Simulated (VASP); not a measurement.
# BiBrO: what each functional gives, and what it costs

Wanted: bands and gap of BiBrO from one functional after another. The levels: LDA, PBEsol, r2SCAN, TB-mBJ, AM05, LAK, HSE06, HSEsol, PBE0, PBEsol + SOC and TB-mBJ + SOC. LASPH is on for some levels and off for others; the table marks which. The start is a cell from a database of measured crystal structures.

Calculated with VASP 6.6.1; LDA; plane waves and PAW (Bi_d, Br, O), in the first sound run; inputs show where later runs differ.

This is a report of a sequence of runs, with most program output left out.

The database entry behind the starting cell differs from later determinations by our own check (0.1 to 0.3 % short, probably kX units), so it need not match the best structure at ambient conditions.

## (1) The starting structure

It takes space group P4/nmm (No. 129, tetragonal). Conventional cell: a = 3.916 Å, b = 3.916 Å, c = 8.077 Å, α = 90.00°, β = 90.00°, γ = 90.00°. Bi has 4 O at 2.32 Å and 4 Br at 3.18 Å nearest. Br has 4 Bi at 3.18 Å nearest. O has 4 Bi at 2.32 Å nearest. Farther neighbours and most contacts between anions are not listed.

## (2) Bands with LDA, k 4×4×2

The mesh alone shows little of the dispersion and can miss band extrema, so KPOINTS_OPT adds a path through the symmetry points after the self-consistent cycle. LDA, the lowest rung, knows the local density alone.

Input file INCAR:

```
SYSTEM = BiBrO
PREC = Accurate
ENCUT = 520
EDIFF = 1E-06
NELM = 100
ISMEAR = 0
SIGMA = 0.02
LREAL = .FALSE.
ALGO = Normal
GGA = CA
NBANDS = 44
LORBIT = 11
LWAVE = .FALSE.
LCHARG = .FALSE.
KPAR = 4
NCORE = 2
```

Input file POSCAR:

```
BiBrO
1.0
    3.9160000000      0.0000000000      0.0000000000
    0.0000000000      3.9160000000      0.0000000000
    0.0000000000      0.0000000000      8.0770000000
Bi Br O
2 2 2
Direct
    0.0000000000      0.5000000000      0.1540000000
    0.5000000000      0.0000000000      0.8460000000
    0.0000000000      0.5000000000      0.6530000000
    0.5000000000      0.0000000000      0.3470000000
    0.0000000000      0.0000000000      0.0000000000
    0.5000000000      0.5000000000      0.0000000000
```

Input file KPOINTS:

```
Automatic mesh
0
Gamma
4 4 2
0 0 0
```

Input file KPOINTS_OPT:

```
Line mode
16
Line-mode
Reciprocal
  0.00000000   0.00000000   0.00000000 GAMMA
  0.00000000   0.50000000   0.00000000 X

  0.00000000   0.50000000   0.00000000 X
  0.50000000   0.50000000   0.00000000 M

  0.50000000   0.50000000   0.00000000 M
  0.00000000   0.00000000   0.00000000 GAMMA

  0.00000000   0.00000000   0.00000000 GAMMA
  0.00000000   0.00000000   0.50000000 Z

  0.00000000   0.00000000   0.50000000 Z
  0.00000000   0.50000000   0.50000000 R

  0.00000000   0.50000000   0.50000000 R
  0.50000000   0.50000000   0.50000000 A

  0.50000000   0.50000000   0.50000000 A
  0.00000000   0.00000000   0.50000000 Z

  0.00000000   0.50000000   0.00000000 X
  0.00000000   0.50000000   0.50000000 R

  0.50000000   0.50000000   0.00000000 M
  0.50000000   0.50000000   0.50000000 A
```

The projector-augmented-wave data sets are Bi_d, Br and O (PBE family, release 64).

On the command line:

```sh
mpirun -np 8 vasp_std
```

It took 68 s on 8 MPI ranks of Intel Xeon Platinum 8259CL at 2.50GHz (Skylake/Cascade Lake), shared host; peak memory 1.5 GiB; 7.9 min of CPU time.

Spin-orbit coupling is off here; with elements this heavy it splits and shifts levels by tenths of an eV or more. The PAW data sets were made with PBE, though LDA sets exist; this is a small mismatch. At this level the cell is under a tension of 2.2 GPa, so at these settings it is away from equilibrium.

This step gave:

```yaml
scf_cycles: 14
electrons: 56
bands: 44
irreducible_k_points: 12
symmetry_operations: 16
free_energy_toten: -32.05 eV
fermi_energy: 4.069 eV
pressure: -2.167 GPa
metallic: no
least_gap_on_mesh_and_path: 2.020 eV
least_direct_gap_on_mesh_and_path: 2.202 eV
valence_top_at_k: 0, 0.4, 0.5
conduction_bottom_at_k: 0, 0, 0.4333
least_direct_gap_at_k: 0, 0, 0.5
```

Electronic bands along the path, in eV, zero at the valence-band top; v1 is the highest filled band, c1 the lowest empty one:

```csv
point,v4,v3,v2,v1,c1,c2,c3,c4
Γ,-1.08,-0.81,-0.81,-0.74,2.22,3.12,4.81,4.81
0.47 of the way,-0.67,-0.61,-0.36,-0.20,3.66,3.92,4.10,4.60
X,-0.56,-0.56,-0.16,-0.16,4.21,4.21,4.75,4.75
0.47 of the way,-1.00,-1.00,-0.94,-0.94,3.96,3.96,4.80,4.80
M,-1.09,-1.09,-0.81,-0.81,3.22,3.22,4.96,4.96
0.53 of the way,-0.88,-0.50,-0.33,-0.27,3.32,4.32,4.56,4.91
Γ,-1.08,-0.81,-0.81,-0.74,2.22,3.12,4.81,4.81
0.47 of the way,-1.11,-0.63,-0.63,-0.49,2.10,2.79,4.73,4.73
Z,-1.00,-0.49,-0.49,-0.18,2.02,2.31,4.63,4.63
0.47 of the way,-1.00,-0.50,-0.44,-0.31,3.42,3.69,4.65,4.70
R,-0.57,-0.57,-0.12,-0.12,4.03,4.03,4.79,4.79
0.47 of the way,-1.06,-1.06,-0.47,-0.47,3.51,3.51,5.22,5.22
A,-1.17,-1.17,-1.09,-1.09,3.92,3.92,5.19,5.19
0.47 of the way,-1.25,-1.14,-0.43,-0.26,2.90,4.28,5.01,5.11
Z,-1.00,-0.49,-0.49,-0.18,2.02,2.31,4.63,4.63
jump to X,-0.56,-0.56,-0.16,-0.16,4.21,4.21,4.75,4.75
0.53 of the way,-0.57,-0.57,-0.14,-0.14,4.11,4.11,4.77,4.77
R,-0.57,-0.57,-0.12,-0.12,4.03,4.03,4.79,4.79
jump to M,-1.09,-1.09,-0.81,-0.81,3.22,3.22,4.96,4.96
0.47 of the way,-1.09,-1.09,-0.97,-0.97,3.50,3.50,5.07,5.07
A,-1.17,-1.17,-1.09,-1.09,3.92,3.92,5.19,5.19
```

Of the projections kept (Bi, Br, O), the largest for each band there; the rest of the weight can lie on other orbitals:

```csv
point,v4,v3,v2,v1,c1,c2,c3,c4
Γ,Br 0.90,Br 0.83,Br 0.83,Br 0.79,Bi 0.77,Bi 0.65,Bi 0.70,Bi 0.70
X,Br 0.98,Br 0.98,Br 0.50,Br 0.50,Bi 0.52,Bi 0.52,Bi 0.76,Bi 0.76
M,O 0.98,O 0.98,Br 0.83,Br 0.83,Bi 0.66,Bi 0.66,Bi 0.63,Bi 0.63
Γ,Br 0.90,Br 0.83,Br 0.83,Br 0.79,Bi 0.77,Bi 0.65,Bi 0.70,Bi 0.70
Z,O 0.70,Br 0.90,Br 0.90,Br 0.87,Bi 0.75,Bi 0.85,Bi 0.75,Bi 0.75
R,Br 0.98,Br 0.98,Br 0.58,Br 0.58,Bi 0.55,Bi 0.55,Bi 0.75,Bi 0.75
```

Force by atom:

```csv
atom,x (eV/Å),y (eV/Å),z (eV/Å),size
Bi1,0.000,0.000,0.058,0.058
Bi2,0.000,0.000,-0.058,0.058
Br3,0.000,0.000,0.175,0.175
Br4,0.000,0.000,-0.175,0.175
O5,0.000,0.000,0.000,0.000
O6,0.000,0.000,0.000,0.000
```

The gap is 2.02 eV, indirect.

## (3) Bands with PBEsol, k 4×4×2

This step: PBEsol; plane waves and PAW (Bi_d, Br, O) (VASP 6.6.1).

PBEsol restores the gradient expansion of exchange and is tuned for the cells of solids.

INCAR, as its differences from that of step 2:

```diff
@@ -9,3 +9,3 @@
 ALGO = Normal
-GGA = CA
+GGA = PS
 NBANDS = 44
```

POSCAR is that of step 2.

KPOINTS is that of step 2.

KPOINTS_OPT is that of step 2.

On the command line:

```sh
mpirun -np 8 vasp_std
```

It took 65 s on 8 MPI ranks; peak memory 1.6 GiB.

The PAW data sets were made with PBE, which is usual practice but a small mismatch for other functionals.

This step gave:

```yaml
free_energy_toten: -29.78 eV
fermi_energy: 4.229 eV
pressure: 0.1009 GPa
least_gap_on_mesh_and_path: 2.063 eV
least_direct_gap_on_mesh_and_path: 2.263 eV
```

Electronic bands along the path, in eV, zero at the valence-band top; v1 is the highest filled band, c1 the lowest empty one:

```csv
point,v4,v3,v2,v1,c1,c2,c3,c4
Γ,-1.09,-0.82,-0.82,-0.74,2.26,3.19,4.88,4.88
0.47 of the way,-0.68,-0.59,-0.37,-0.21,3.72,4.00,4.16,4.67
X,-0.58,-0.58,-0.16,-0.16,4.27,4.27,4.82,4.82
0.47 of the way,-1.00,-1.00,-0.95,-0.95,4.00,4.00,4.87,4.87
M,-1.05,-1.05,-0.82,-0.82,3.26,3.26,5.03,5.03
0.53 of the way,-0.88,-0.49,-0.34,-0.27,3.37,4.40,4.63,4.96
Γ,-1.09,-0.82,-0.82,-0.74,2.26,3.19,4.88,4.88
0.47 of the way,-1.08,-0.65,-0.65,-0.50,2.14,2.87,4.80,4.80
Z,-0.97,-0.51,-0.51,-0.20,2.06,2.39,4.70,4.70
0.47 of the way,-0.99,-0.50,-0.46,-0.30,3.47,3.76,4.72,4.76
R,-0.59,-0.59,-0.12,-0.12,4.08,4.08,4.87,4.87
0.47 of the way,-1.05,-1.05,-0.47,-0.47,3.56,3.56,5.28,5.28
A,-1.17,-1.17,-1.05,-1.05,3.95,3.95,5.26,5.26
0.47 of the way,-1.25,-1.15,-0.44,-0.27,2.94,4.36,5.05,5.18
Z,-0.97,-0.51,-0.51,-0.20,2.06,2.39,4.70,4.70
jump to X,-0.58,-0.58,-0.16,-0.16,4.27,4.27,4.82,4.82
0.53 of the way,-0.59,-0.59,-0.14,-0.14,4.16,4.16,4.84,4.84
R,-0.59,-0.59,-0.12,-0.12,4.08,4.08,4.87,4.87
jump to M,-1.05,-1.05,-0.82,-0.82,3.26,3.26,5.03,5.03
0.47 of the way,-1.05,-1.05,-0.98,-0.98,3.54,3.54,5.14,5.14
A,-1.17,-1.17,-1.05,-1.05,3.95,3.95,5.26,5.26
```

Of the projections kept (Bi, Br, O), the largest for each band there; the rest of the weight can lie on other orbitals:

```csv
point,v4,v3,v2,v1,c1,c2,c3,c4
Γ,Br 0.90,Br 0.83,Br 0.83,Br 0.79,Bi 0.78,Bi 0.66,Bi 0.71,Bi 0.71
X,Br 0.98,Br 0.98,Br 0.49,Br 0.49,Bi 0.52,Bi 0.52,Bi 0.76,Bi 0.76
M,O 0.98,O 0.98,Br 0.83,Br 0.83,Bi 0.66,Bi 0.66,Bi 0.64,Bi 0.64
Γ,Br 0.90,Br 0.83,Br 0.83,Br 0.79,Bi 0.78,Bi 0.66,Bi 0.71,Bi 0.71
Z,O 0.70,Br 0.90,Br 0.90,Br 0.87,Bi 0.75,Bi 0.85,Bi 0.75,Bi 0.75
R,Br 0.98,Br 0.98,Br 0.57,Br 0.57,Bi 0.55,Bi 0.55,Bi 0.75,Bi 0.75
```

Force by atom:

```csv
atom,x (eV/Å),y (eV/Å),z (eV/Å),size
Bi1,0.000,0.000,0.225,0.225
Bi2,0.000,0.000,-0.225,0.225
Br3,0.000,0.000,0.132,0.132
Br4,0.000,0.000,-0.132,0.132
O5,0.000,0.000,0.000,0.000
O6,0.000,0.000,0.000,0.000
```

The gap is 2.06 eV, indirect. Against LDA that is +0.04 eV; the cost is about the same.

## (4) Bands with r2SCAN, k 4×4×2

This step: r2SCAN; plane waves and PAW (Bi_d, Br, O) (VASP 6.6.1).

r2SCAN adds the kinetic-energy density, costs more than a GGA and is run with LASPH.

INCAR, as its differences from that of step 3:

```diff
@@ -9,3 +9,4 @@
 ALGO = Normal
-GGA = PS
+METAGGA = R2SCAN
+LASPH = .TRUE.
 NBANDS = 44
```

POSCAR is that of step 3.

KPOINTS is that of step 3.

KPOINTS_OPT is that of step 3.

On the command line:

```sh
mpirun -np 8 vasp_std
```

Elapsed: 3 min, on 8 MPI ranks; peak memory 1.7 GiB.

The electronic bands at the labelled points (eV, zero at the valence-band top; v1 is the highest filled band, c1 the lowest empty one):

```csv
point,v4,v3,v2,v1,c1,c2,c3,c4
Γ,-1.14,-0.86,-0.86,-0.70,2.76,3.64,5.39,5.39
0.47 of the way,-0.73,-0.58,-0.42,-0.23,4.22,4.49,4.69,5.17
X,-0.64,-0.64,-0.16,-0.16,4.82,4.82,5.32,5.32
0.47 of the way,-1.06,-1.06,-0.98,-0.98,4.47,4.47,5.40,5.40
M,-1.17,-1.17,-0.88,-0.88,3.77,3.77,5.59,5.59
0.53 of the way,-0.95,-0.51,-0.39,-0.28,3.86,4.88,5.17,5.48
Γ,-1.14,-0.86,-0.86,-0.70,2.76,3.64,5.39,5.39
0.47 of the way,-1.12,-0.70,-0.70,-0.48,2.64,3.35,5.31,5.31
Z,-1.02,-0.56,-0.56,-0.22,2.54,2.96,5.22,5.22
0.47 of the way,-1.03,-0.53,-0.52,-0.28,3.93,4.29,5.23,5.28
R,-0.65,-0.65,-0.13,-0.13,4.65,4.65,5.36,5.36
0.47 of the way,-1.11,-1.11,-0.51,-0.51,4.06,4.06,5.80,5.80
A,-1.21,-1.21,-1.17,-1.17,4.43,4.43,5.79,5.79
0.47 of the way,-1.30,-1.16,-0.46,-0.30,3.44,4.85,5.56,5.70
Z,-1.02,-0.56,-0.56,-0.22,2.54,2.96,5.22,5.22
jump to X,-0.64,-0.64,-0.16,-0.16,4.82,4.82,5.32,5.32
0.53 of the way,-0.65,-0.65,-0.15,-0.15,4.73,4.73,5.34,5.34
R,-0.65,-0.65,-0.13,-0.13,4.65,4.65,5.36,5.36
jump to M,-1.17,-1.17,-0.88,-0.88,3.77,3.77,5.59,5.59
0.47 of the way,-1.17,-1.17,-1.02,-1.02,4.03,4.03,5.69,5.69
A,-1.21,-1.21,-1.17,-1.17,4.43,4.43,5.79,5.79
```

Of the projections kept (Bi, Br, O), the largest for each band there; the rest of the weight can lie on other orbitals:

```csv
point,v4,v3,v2,v1,c1,c2,c3,c4
Γ,Br 0.91,Br 0.86,Br 0.86,Br 0.81,Bi 0.79,Bi 0.70,Bi 0.73,Bi 0.73
X,Br 0.98,Br 0.98,Br 0.50,Br 0.50,Bi 0.55,Bi 0.55,Bi 0.77,Bi 0.77
M,O 0.98,O 0.98,Br 0.83,Br 0.83,Bi 0.67,Bi 0.67,Bi 0.65,Bi 0.65
Γ,Br 0.91,Br 0.86,Br 0.86,Br 0.81,Bi 0.79,Bi 0.70,Bi 0.73,Bi 0.73
Z,O 0.71,Br 0.91,Br 0.91,Br 0.88,Bi 0.78,Bi 0.86,Bi 0.77,Bi 0.77
R,Br 0.98,Br 0.98,Br 0.57,Br 0.57,Bi 0.58,Bi 0.58,Bi 0.77,Bi 0.77
```

The gap is 2.54 eV, indirect. Against LDA that is +0.52 eV; this run took 2.6 times the core time.

## (5) Bands with TB-mBJ, k 4×4×2

This step: TB-mBJ; plane waves and PAW (Bi_d, Br, O) (VASP 6.6.1).

TB-mBJ is a local potential fitted to gaps: it costs far less than a hybrid but gives no energy.

INCAR, as its differences from that of step 4:

```diff
@@ -4,3 +4,3 @@
 EDIFF = 1E-06
-NELM = 100
+NELM = 150
 ISMEAR = 0
@@ -9,3 +9,3 @@
 ALGO = Normal
-METAGGA = R2SCAN
+METAGGA = MBJ
 LASPH = .TRUE.
```

POSCAR is that of step 4.

KPOINTS is that of step 4.

KPOINTS_OPT is that of step 4.

On the command line:

```sh
mpirun -np 8 vasp_std
```

Run time: 4.6 min. Hardware: 8 MPI ranks; peak memory 1.7 GiB.

EDIFF was not reached within NELM cycles, so the run counts as unconverged.

## (6) Bands with AM05, k 4×4×2

This step: AM05; plane waves and PAW (Bi_d, Br, O) (VASP 6.6.1).

AM05 is built from the electron gas and the surface model, and does well on lattice constants.

INCAR, as its differences from that of step 5:

```diff
@@ -4,3 +4,3 @@
 EDIFF = 1E-06
-NELM = 150
+NELM = 100
 ISMEAR = 0
@@ -9,4 +9,3 @@
 ALGO = Normal
-METAGGA = MBJ
-LASPH = .TRUE.
+GGA = AM
 NBANDS = 44
```

POSCAR is that of step 5.

KPOINTS is that of step 5.

KPOINTS_OPT is that of step 5.

On the command line:

```sh
mpirun -np 8 vasp_std
```

Elapsed: 65 s, on 8 MPI ranks; peak memory 1.6 GiB.

The electronic bands at the labelled points (eV, zero at the valence-band top; v1 is the highest filled band, c1 the lowest empty one):

```csv
point,v4,v3,v2,v1,c1,c2,c3,c4
Γ,-1.07,-0.81,-0.81,-0.73,2.31,3.23,4.90,4.90
0.47 of the way,-0.67,-0.58,-0.36,-0.21,3.76,4.04,4.20,4.69
X,-0.57,-0.57,-0.16,-0.16,4.31,4.31,4.85,4.85
0.47 of the way,-0.98,-0.98,-0.94,-0.94,4.03,4.03,4.90,4.90
M,-1.05,-1.05,-0.81,-0.81,3.31,3.31,5.08,5.08
0.53 of the way,-0.87,-0.49,-0.34,-0.27,3.41,4.43,4.67,4.99
Γ,-1.07,-0.81,-0.81,-0.73,2.31,3.23,4.90,4.90
0.47 of the way,-1.07,-0.64,-0.64,-0.48,2.20,2.91,4.82,4.82
Z,-0.96,-0.50,-0.50,-0.19,2.13,2.45,4.73,4.73
0.47 of the way,-0.98,-0.50,-0.45,-0.29,3.52,3.81,4.75,4.79
R,-0.58,-0.58,-0.12,-0.12,4.13,4.13,4.89,4.89
0.47 of the way,-1.04,-1.04,-0.47,-0.47,3.61,3.61,5.31,5.31
A,-1.15,-1.15,-1.05,-1.05,3.98,3.98,5.30,5.30
0.47 of the way,-1.24,-1.14,-0.43,-0.26,2.99,4.39,5.08,5.21
Z,-0.96,-0.50,-0.50,-0.19,2.13,2.45,4.73,4.73
jump to X,-0.57,-0.57,-0.16,-0.16,4.31,4.31,4.85,4.85
0.53 of the way,-0.58,-0.58,-0.14,-0.14,4.21,4.21,4.87,4.87
R,-0.58,-0.58,-0.12,-0.12,4.13,4.13,4.89,4.89
jump to M,-1.05,-1.05,-0.81,-0.81,3.31,3.31,5.08,5.08
0.47 of the way,-1.05,-1.05,-0.96,-0.96,3.58,3.58,5.18,5.18
A,-1.15,-1.15,-1.05,-1.05,3.98,3.98,5.30,5.30
```

Of the projections kept (Bi, Br, O), the largest for each band there; the rest of the weight can lie on other orbitals:

```csv
point,v4,v3,v2,v1,c1,c2,c3,c4
Γ,Br 0.90,Br 0.83,Br 0.83,Br 0.79,Bi 0.78,Bi 0.66,Bi 0.71,Bi 0.71
X,Br 0.98,Br 0.98,Br 0.50,Br 0.50,Bi 0.52,Bi 0.52,Bi 0.76,Bi 0.76
M,O 0.98,O 0.98,Br 0.83,Br 0.83,Bi 0.66,Bi 0.66,Bi 0.64,Bi 0.64
Γ,Br 0.90,Br 0.83,Br 0.83,Br 0.79,Bi 0.78,Bi 0.66,Bi 0.71,Bi 0.71
Z,O 0.70,Br 0.90,Br 0.90,Br 0.87,Bi 0.76,Bi 0.85,Bi 0.75,Bi 0.75
R,Br 0.98,Br 0.98,Br 0.57,Br 0.57,Bi 0.55,Bi 0.55,Bi 0.75,Bi 0.75
```

The gap is 2.13 eV, indirect. Against LDA that is +0.11 eV; the cost is about the same.

## (7) Bands with LAK, k 4×4×2

This step: LAK; plane waves and PAW (Bi_d, Br, O) (VASP 6.6.1).

LAK is a meta-GGA built to open gaps without exact exchange.

INCAR, as its differences from that of step 6:

```diff
@@ -9,3 +9,4 @@
 ALGO = Normal
-GGA = AM
+METAGGA = LAK
+LASPH = .TRUE.
 NBANDS = 44
```

POSCAR is that of step 6.

KPOINTS is that of step 6.

KPOINTS_OPT is that of step 6.

On the command line:

```sh
mpirun -np 8 vasp_std
```

It took 3.1 min on 8 MPI ranks; peak memory 1.7 GiB; 22 min of CPU time.

At this level the cell is under a pressure of 5.7 GPa, so at these settings it is away from equilibrium.

Electronic bands along the path, in eV, zero at the valence-band top; v1 is the highest filled band, c1 the lowest empty one:

```csv
point,v4,v3,v2,v1,c1,c2,c3,c4
Γ,-1.14,-0.84,-0.84,-0.66,3.08,3.92,5.67,5.67
0.47 of the way,-0.71,-0.57,-0.41,-0.23,4.50,4.76,4.99,5.45
X,-0.64,-0.64,-0.16,-0.16,5.12,5.12,5.59,5.59
0.47 of the way,-1.05,-1.05,-0.96,-0.96,4.74,4.74,5.67,5.67
M,-1.15,-1.15,-0.88,-0.88,4.05,4.05,5.84,5.84
0.53 of the way,-0.93,-0.51,-0.38,-0.28,4.15,5.14,5.46,5.76
Γ,-1.14,-0.84,-0.84,-0.66,3.08,3.92,5.67,5.67
0.47 of the way,-1.08,-0.69,-0.69,-0.45,2.95,3.65,5.59,5.59
Z,-0.99,-0.56,-0.56,-0.21,2.82,3.30,5.51,5.51
0.47 of the way,-1.01,-0.53,-0.52,-0.27,4.18,4.58,5.51,5.57
R,-0.65,-0.65,-0.13,-0.13,4.96,4.96,5.63,5.63
0.47 of the way,-1.09,-1.09,-0.50,-0.50,4.33,4.33,6.06,6.06
A,-1.20,-1.20,-1.15,-1.15,4.70,4.70,6.02,6.02
0.47 of the way,-1.27,-1.13,-0.45,-0.30,3.72,5.12,5.83,5.97
Z,-0.99,-0.56,-0.56,-0.21,2.82,3.30,5.51,5.51
jump to X,-0.64,-0.64,-0.16,-0.16,5.12,5.12,5.59,5.59
0.53 of the way,-0.65,-0.65,-0.14,-0.14,5.03,5.03,5.61,5.61
R,-0.65,-0.65,-0.13,-0.13,4.96,4.96,5.63,5.63
jump to M,-1.15,-1.15,-0.88,-0.88,4.05,4.05,5.84,5.84
0.47 of the way,-1.15,-1.15,-1.02,-1.02,4.31,4.31,5.92,5.92
A,-1.20,-1.20,-1.15,-1.15,4.70,4.70,6.02,6.02
```

Of the projections kept (Bi, Br, O), the largest for each band there; the rest of the weight can lie on other orbitals:

```csv
point,v4,v3,v2,v1,c1,c2,c3,c4
Γ,Br 0.91,Br 0.87,Br 0.87,Br 0.83,Bi 0.80,Bi 0.73,Bi 0.74,Bi 0.74
X,Br 0.98,Br 0.98,Br 0.51,Br 0.51,Bi 0.56,Bi 0.56,Bi 0.78,Bi 0.78
M,O 0.98,O 0.98,Br 0.83,Br 0.83,Bi 0.69,Bi 0.69,Bi 0.65,Bi 0.65
Γ,Br 0.91,Br 0.87,Br 0.87,Br 0.83,Bi 0.80,Bi 0.73,Bi 0.74,Bi 0.74
Z,O 0.71,Br 0.91,Br 0.91,Br 0.89,Bi 0.79,Bi 0.87,Bi 0.78,Bi 0.78
R,Br 0.99,Br 0.99,Br 0.57,Br 0.57,Bi 0.59,Bi 0.59,Bi 0.77,Bi 0.77
```

The gap is 2.82 eV, indirect. Against LDA that is +0.80 eV; this run took 2.8 times the core time.

## (8) Starting orbitals for the hybrid

This step: PBEsol; plane waves and PAW (Bi_d, Br, O) (VASP 6.6.1).

A hybrid converges badly from random orbitals, so a cheap semilocal run writes a WAVECAR on the same mesh first.

Input file INCAR:

```
SYSTEM = BiBrO
PREC = Accurate
ENCUT = 520
EDIFF = 1E-05
NELM = 100
ISMEAR = 0
SIGMA = 0.02
LREAL = .FALSE.
ALGO = Normal
GGA = PS
NBANDS = 34
LORBIT = 11
LWAVE = .TRUE.
LCHARG = .FALSE.
KPAR = 4
NCORE = 2
```

POSCAR is that of step 7.

KPOINTS is that of step 7.

On the command line:

```sh
mpirun -np 8 vasp_std
```

Wall time 11 s (8 MPI ranks); peak memory 1.4 GiB.

The gap is read on the k-mesh alone, so it is an upper bound where the band edges lie off the mesh.

A gap read on the k-mesh alone can miss the band edges.

This step gave:

| Property | Result |
| --- | --- |
| SCF cycles | 13 |
| bands | 34 |
| free energy (TOTEN) | -29.78 eV |
| Fermi energy | 4.135 eV |
| pressure | 0.1090 GPa |
| valence top at k | 0.5, 0, 0.5 |
| gap on the k-mesh | 2.189 eV |
| least direct gap on the k-mesh | 2.263 eV |

Force by atom:

```csv
atom,x (eV/Å),y (eV/Å),z (eV/Å),size
Bi1,0.000,0.000,0.226,0.226
Bi2,0.000,0.000,-0.226,0.226
Br3,0.000,0.000,0.132,0.132
Br4,0.000,0.000,-0.132,0.132
O5,0.000,0.000,0.000,0.000
O6,0.000,0.000,0.000,0.000
```

(Part 1 of 2 ends here.)

[Lines on the potential files, build, host, timing and source positions are cut from VASP's logs without a mark.]

[Logs are printed without paths, hosts, clocks, repeated set-up lines and the standing remarks that a program may print on its own settings, such as how far it seeks lower states.]

[Hosts, paths, dates, database ids (printed as entryN), source tags and the programs' standing remarks are cut or masked in the printed files.]

[A measured line is paired with the nearest computed mode of its activity, which favours agreement.]

[In band tables of VASP the shares of atoms and orbitals are scaled to a sum of 1 inside the atoms' spheres.]
